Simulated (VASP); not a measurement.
Set up this calculation in VASP 6.6.1, as the native input.

```yaml
Task: single point
Functional: PBEsol
Potentials_or_basis: VASP PAW PBE potentials, release 64 (Ba_sv, Al, Si)
Cutoff: 520 eV
k_mesh: 6 × 6 × 5
Occupations: methfessel-paxton, width 0.1 eV
Spin: no spin polarisation
Dipole_correction: no
Further_INCAR_settings: ALGO = Normal; EDIFF = 1e-07; NBANDS = 16
```

The structure of BaAlSi lies in POSCAR:

```
BaAlSi
1.0
    4.3502664175      0.0000000000      0.0000000000
   -2.1751332087      3.7674420854      0.0000000000
    0.0000000000      0.0000000000      5.2775995038
Ba Al Si
1 1 1
Direct
    0.0000000000      0.0000000000      0.0000000000
    0.6666666667      0.3333333333      0.5000000000
    0.3333333333      0.6666666667      0.5000000000
```

The input as run:

INCAR

```
PREC     = Accurate       # precision mode
ENCUT    = 520            # plane-wave cutoff, eV
EDIFF    = 1E-7           # SCF threshold, eV
ISMEAR   = 1              # smearing method
SIGMA    = 0.1            # smearing width, eV
LREAL    = F              # projectors in reciprocal space
LASPH    = T              # aspherical terms in the spheres
NELM     = 80             # most SCF steps
ALGO     = Normal         # electronic algorithm
ISIF     = 2              # what is computed and relaxed
LWAVE    = F              # write WAVECAR
LCHARG   = F              # write CHGCAR
GGA      = PS             # functional
NBANDS   = 16             # bands
```

KPOINTS

```
regular mesh
0
Gamma
  6 6 5
```

Potentials or basis: VASP PAW PBE potentials, release 64 (Ba_sv, Al, Si).

Launch:

```sh
$ cat potpaw_PBE.64/Ba_sv/POTCAR potpaw_PBE.64/Al/POTCAR potpaw_PBE.64/Si/POTCAR > POTCAR
$ mpirun -np 1 vasp_std > vasp.out
```

It gave:

```yaml
Pressure: -2.9 GPa
```

Caveat: the PAW data sets were made with another functional, which shifts forces and pressure a little.

It took 14 s on 1 thread of AMD EPYC 9R45 96-Core Processor (Zen 5), with other jobs on the host, peak memory 0.17 GiB.
